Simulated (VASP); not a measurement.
# A slab model of a single sheet of CdI2

Wanted: how a single sheet of CdI2 relaxes, and what it costs to take an electron out.

Method: PBEsol; plane waves and PAW (I, Cd), in VASP 6.6.1.

**1. Starting point**

The cell holds 3 atoms: 2 I and 1 Cd. Cell: a = 4.346 Å, b = 4.346 Å, c = 18.444 Å, α = 90.0°, β = 90.0°, γ = 120.0°. It derives from CdI2. 1 sheet cut from a layered arrangement of the crystal. Vacuum lies along c.

Coordinates:

```cif
data_structure
_symmetry_space_group_name_H-M 'P 1'
_symmetry_Int_Tables_number 1
_cell_length_a 4.3463
_cell_length_b 4.3463
_cell_length_c 18.4439
_cell_angle_alpha 90.000
_cell_angle_beta 90.000
_cell_angle_gamma 120.000
_cell_volume 301.74
loop_
_atom_site_label
_atom_site_type_symbol
_atom_site_fract_x
_atom_site_fract_y
_atom_site_fract_z
_atom_site_occupancy
I1 I 0.33333 0.66667 0.59336 1
I2 I 0.66667 0.33333 0.40664 1
Cd3 Cd 0.00000 0.00000 0.49998 1
```

**2. Relaxing the slab**

All atoms relax at the fixed cell.

INCAR

```
SYSTEM = CdI2
PREC = Normal
ENCUT = 300
EDIFF = 1E-05
NELM = 120
ISMEAR = 0
SIGMA = 0.05
LREAL = .FALSE.
ALGO = Fast
GGA = PS
NBANDS = 19
LORBIT = 11
LWAVE = .FALSE.
LCHARG = .FALSE.
KPAR = 2
IBRION = 2
NSW = 40
ISIF = 2
EDIFFG = -0.03
POTIM = 0.4
MAXMIX = 40
IDIPOL = 3
LDIPOL = .TRUE.
DIPOL = 0.5 0.5 0.5
```

POSCAR

```
CdI2
1.0
    4.3463284610      0.0000000000      0.0000000000
   -2.1731642310      3.7640308610      0.0000000000
    0.0000000000      0.0000000000     18.4438929012
I Cd
2 1
Direct
    0.3333333330      0.6666666670      0.5933613340
    0.6666666670      0.3333333330      0.4066386660
    0.0000000000      0.0000000000      0.4999806570
```

KPOINTS

```
Automatic mesh
0
Gamma
6 6 1
0 0 0
```

PAW data sets: I and Cd (PBE family, release 64).

Command:

```bash
mpirun -np 2 vasp_std
```

The log of the run:

```text
[banner, memory and clock lines left out]
running    2 mpi-ranks, on    1 nodes
 distrk:  each k-point on    1 cores,    2 groups
 distr:  one band on    1 cores,    1 groups

 POSCAR found type information on POSCAR I Cd
 POSCAR found :  2 types and       3 ions
|                                                                             |
|               ----> ADVICE to this user running VASP <----                  |
|                                                                             |
|     You enforced a specific xc type in the INCAR file but a different       |
|     [... a line on the potential file left out ...]
|     I HOPE YOU KNOW WHAT YOU ARE DOING!                                     |
|                                                                             |

 LDA part: xc-table for (Slater+PW92), standard interpolation
 POSCAR, INCAR and KPOINTS ok, starting setup
 FFT: planning ... GRIDC
 FFT: planning ... GRID_SOFT
 FFT: planning ... GRID
 WAVECAR not read
 entering main loop
       N       E                     dE             d eps       ncg     rms          rms(c)
DAV:   1     0.164086718178E+03    0.16409E+03   -0.70783E+03   269   0.663E+02
DAV:   2     0.659885541599E+01   -0.15749E+03   -0.15391E+03   378   0.181E+02
DAV:   3    -0.633103322024E+01   -0.12930E+02   -0.12895E+02   313   0.631E+01
DAV:   4    -0.666452013119E+01   -0.33349E+00   -0.33341E+00   374   0.974E+00
DAV:   5    -0.666704292112E+01   -0.25228E-02   -0.25228E-02   350   0.897E-01    0.555E+00
RMM:   6    -0.633293002456E+01    0.33411E+00   -0.58985E-01   266   0.436E+00    0.473E+00
RMM:   7    -0.629994277408E+01    0.32987E-01   -0.17669E-01   266   0.180E+00    0.180E+00
RMM:   8    -0.629667498212E+01    0.32678E-02   -0.11983E-02   266   0.858E-01    0.299E-01
RMM:   9    -0.629667842416E+01   -0.34420E-05   -0.16616E-03   266   0.257E-01    0.102E-01
RMM:  10    -0.629678563133E+01   -0.10721E-03   -0.28650E-04   274   0.102E-01    0.234E-02
RMM:  11    -0.629686210049E+01   -0.76469E-04   -0.53691E-05   228   0.487E-02    0.119E-02
RMM:  12    -0.629691174973E+01   -0.49649E-04   -0.13617E-05   184   0.225E-02    0.966E-03
RMM:  13    -0.629695511466E+01   -0.43365E-04   -0.49226E-06   176   0.120E-02    0.562E-03
RMM:  14    -0.629696410762E+01   -0.89930E-05   -0.14115E-06   135   0.670E-03
   1 F= -.62969641E+01 E0= -.62969641E+01  d E =-.629696E+01
 curvature:   0.00 expect dE= 0.000E+00 dE for cont linesearch  0.000E+00
 trial: gam= 0.00000 g(F)=  0.772E-02 g(S)=  0.000E+00 ort = 0.000E+00 (trialstep = 0.100E+01)
 search vector abs. value=  0.772E-02
 bond charge predicted
       N       E                     dE             d eps       ncg     rms          rms(c)
DAV:   1    -0.630331179535E+01   -0.63567E-02   -0.22889E-01   292   0.188E+00    0.217E-01
RMM:   2    -0.630344763247E+01   -0.13584E-03   -0.82107E-03   266   0.439E-01    0.938E-02
RMM:   3    -0.630408945550E+01   -0.64182E-03   -0.95551E-04   266   0.191E-01    0.603E-02
RMM:   4    -0.630411765702E+01   -0.28202E-04   -0.22187E-04   232   0.922E-02    0.633E-02
RMM:   5    -0.630411696423E+01    0.69278E-06   -0.48073E-05   227   0.423E-02
   2 F= -.63041170E+01 E0= -.63041170E+01  d E =-.715286E-02
[...]
3 F= -.63151098E+01 E0= -.63151098E+01  d E =-.181457E-01
[...]
4 F= -.63177538E+01 E0= -.63177538E+01  d E =-.207897E-01
 curvature:  -1.64 expect dE=-0.127E-02 dE for cont linesearch -0.127E-02
 ZBRENT: bracketing found
 ZBRENT: interpolating
 opt :   5.7000  next Energy=    -6.319926 (dE=-0.230E-01)
 bond charge predicted
       N       E                     dE             d eps       ncg     rms          rms(c)
DAV:   1    -0.631731046729E+01    0.44276E-03   -0.71588E-01   266   0.335E+00    0.362E-01
RMM:   2    -0.631959776066E+01   -0.22873E-02   -0.24540E-02   266   0.766E-01    0.979E-02
RMM:   3    -0.631982913363E+01   -0.23137E-03   -0.25998E-03   251   0.306E-01    0.478E-02
RMM:   4    -0.631988380455E+01   -0.54671E-04   -0.56180E-04   237   0.150E-01    0.448E-02
RMM:   5    -0.631988708666E+01   -0.32821E-05   -0.11870E-04   233   0.697E-02    0.291E-02
RMM:   6    -0.631988611745E+01    0.96921E-06   -0.23615E-05   180   0.305E-02
   5 F= -.63198861E+01 E0= -.63198861E+01  d E =-.229220E-01
 curvature:  -2.80 expect dE=-0.223E-05 dE for cont linesearch -0.194E-05
 trial: gam=-0.00937 g(F)=  0.797E-06 g(S)=  0.000E+00 ort = 0.732E-04 (trialstep = 0.194E+01)
 search vector abs. value=  0.104E-06
 reached required accuracy - stopping structural energy minimisation
```

The job ended after 18 s (2 MPI ranks of AMD EPYC 7R43, shared host; peak memory 0.29 GiB; 36 s of CPU time).

The logs omit lines about the potential files and the build; timing stands in the text.

Parts of OUTCAR (step 2):

```text
ion  position               nearest neighbor table
   1  0.333  0.667  0.593-   3 3.04   3 3.04   3 3.04
   2  0.667  0.333  0.407-   3 3.04   3 3.04   3 3.04
   3  0.000  0.000  0.500-   2 3.04   2 3.04   2 3.04   1 3.04   1 3.04   1 3.04

  LATTYP: Found a hexagonal cell.
 ALAT       =     4.3463284610
 C/A-ratio  =     4.2435570774

 Subroutine GETGRP returns: Found  6 space group operations
 (whereof  6 operations were pure point group operations)

The static configuration has the point symmetry C_3v.

 Found      7 irreducible k-points:

   k-points           NKPTS =      7   k-points in BZ     NKDIM =      7   number of bands    NBANDS=     19

   dimension x,y,z NGX =    18 NGY =   18 NGZ =   80
   dimension x,y,z NGXF=    36 NGYF=   36 NGZF=  160

   ENCUT  =  300.0 eV  22.05 Ry    4.70 a.u.   6.14  6.14 26.05*2*pi/ulx,y,z

   NELECT =      26.0000    total number of electrons

 k-points in reciprocal lattice and weights: Automatic mesh
   0.00000000  0.00000000  0.00000000       0.028
   0.16666667 -0.00000000  0.00000000       0.167
   0.33333333 -0.00000000  0.00000000       0.167
   0.50000000 -0.00000000  0.00000000       0.083
   0.16666667  0.16666667  0.00000000       0.167
   0.33333333  0.16666667  0.00000000       0.333
   0.33333333  0.33333333  0.00000000       0.056

 dipolmoment           0.000000      0.000000     -0.000103 electrons x Angstroem

 average (electrostatic) potential at core
       1 -97.9924       2 -97.9911       3 -43.9027

 E-fermi :  -3.3484

 k-point     1 :       0.0000    0.0000    0.0000
  band No.  band energies     occupation
    ...
      9      -4.1282      2.00000
     10      -3.8743      2.00000
     11      -3.8743      2.00000
     12      -3.6049      2.00000
     13      -3.6049      2.00000
     14      -0.7925      0.00000
     15       0.7883      0.00000
     16       2.5337      0.00000
     17       2.5372      0.00000
     18       2.5373      0.00000
    ...

 k-point     2 :       0.1667   -0.0000    0.0000
  band No.  band energies     occupation
    ...
      9      -4.7893      2.00000
     10      -4.2285      2.00000
     11      -4.1802      2.00000
     12      -4.0289      2.00000
     13      -3.5696      2.00000
     14      -0.2988      0.00000
     15       1.4463      0.00000
     16       2.1986      0.00000
     17       2.7717      0.00000
     18       2.9569      0.00000
    ...

 k-point     3 :       0.3333   -0.0000    0.0000
  band No.  band energies     occupation
    ...
      9      -5.8462      2.00000
     10      -4.8103      2.00000
     11      -4.7226      2.00000
     12      -3.8864      2.00000
     13      -3.6457      2.00000
     14      -0.6733      0.00000
     15       1.6422      0.00000
     16       2.7960      0.00000
     17       3.4111      0.00000
     18       3.4794      0.00000
    ...

  Total       -0.9378751     -0.9378751      0.0094211      0.0000000     -0.0000000      0.0000000
  in kB       -4.9799761     -4.9799761      0.0500247      0.0000000     -0.0000000      0.0000000
  external PRESSURE =      -3.3033091 kB  Pullay stress =       0.0000000 kB

  energy-cutoff  :      300.00
  volume of cell :      301.74
      direct lattice vectors                 reciprocal lattice vectors
     4.346328461  0.000000000  0.000000000     0.230079252  0.132836318  0.000000000
    -2.173164231  3.764030861  0.000000000     0.000000000  0.265672636  0.000000000
     0.000000000  0.000000000 18.443892901     0.000000000  0.000000000  0.054218489

 POSITION                                       TOTAL-FORCE (eV/Angst)
 -----------------------------------------------------------------------------------
     -0.00000      2.50935     10.87409        -0.000000     -0.000000     -0.002343
      2.17316      1.25468      7.56937        -0.000000     -0.000000      0.003663
     -0.00000      0.00000      9.22202         0.000000      0.000000     -0.001320
 -----------------------------------------------------------------------------------
    total drift:                               -0.000000      0.000000      0.000301

  FREE ENERGIE OF THE ION-ELECTRON SYSTEM (eV)
  ---------------------------------------------------
  free  energy   TOTEN  =        -6.3198861175 eV

  energy  without entropy=       -6.3198861174  energy(sigma->0) =       -6.31988612

 reached required accuracy - stopping structural energy minimisation

 vacuum level on the upper side and lower side of the slab         2.860         2.861

 total charge
# of ion       s       p       d       tot
------------------------------------------
    1        1.512   2.758   0.013   4.282
    2        1.512   2.758   0.013   4.282
    3        0.385   0.238   9.543  10.167
--------------------------------------------------
tot          3.409   5.753   9.569  18.730

[... 3 further parts left out ...]
```

CONTCAR:

```
CdI2
   1.00000000000000
     4.3463284609999997    0.0000000000000000    0.0000000000000000
    -2.1731642309999999    3.7640308610000002    0.0000000000000000
     0.0000000000000000    0.0000000000000000   18.4438929012000017
  I               Cd
     2     1
Direct
     0.3333333329999988    0.6666666670000012    0.5895768949478554
     0.6666666670000012    0.3333333329999988    0.4104000061644017
     0.0000000000000000    0.0000000000000000    0.5000037558877448
```

The gap is read on the k-mesh alone, so it is an upper bound where the band edges lie off the mesh. The PAW data sets were made with PBE, which is usual practice but a small mismatch for other functionals. The run keeps the 6 symmetry operations of its start, so it cannot find a distortion of lower symmetry.

Relaxation path:

```tsv
step	energy less that of the first step (eV)	largest force (eV/Å)
1	0.0000	0.3173
2	-0.0072	0.2631
3	-0.0181	0.1437
4	-0.0208	0.1015
5	-0.0229	0.0037
```

The atoms that moved most (Å):

```tsv
atom	dx	dy	dz	length
I1	0.000	0.000	-0.070	0.070
I2	0.000	0.000	0.069	0.069
```

Final coordinates:

```
I Cd
1.0
     4.34633    0.00000    0.00000
    -2.17316    3.76403    0.00000
     0.00000    0.00000   18.44389
I Cd
2 1
Cartesian
  0.0000 2.5094 10.8741
  2.1732 1.2547 7.5694
  0.0000 0.0000 9.2220
```

This step gave:

```
electronic cycles                               : 42
electrons                                       : 26
free energy (TOTEN)                             : -6.320 eV
Fermi energy                                    : -3.348 eV
labelled metallic, from the levels on this mesh : no
dipole moment                                   : 0, 0, -1.03e-4 e·Å
gap on the k-mesh                               : 2.543 eV
least direct gap on the k-mesh                  : 2.670 eV
```

The run ended after 5 ionic steps, 0.023 eV below its first step, once the forces on the free atoms met EDIFFG = -0.03.

Only the dipole across the slab is computed (IDIPOL = 3); zeros along the plane are no results.

(Part 1 of 3 ends here.)

[Lines on the potential files, build, host, timing and source positions are cut from VASP's logs without a mark.]

[Logs are printed without paths, hosts, clocks, repeated set-up lines and the standing remarks that a program may print on its own settings, such as how far it seeks lower states.]

[Hosts, paths, dates, database ids (printed as entryN), source tags and the programs' standing remarks are cut or masked in the printed files.]

[In band tables of VASP the shares of atoms and orbitals are scaled to a sum of 1 inside the atoms' spheres.]

[Runs that stopped without an error message from VASP are left out.]
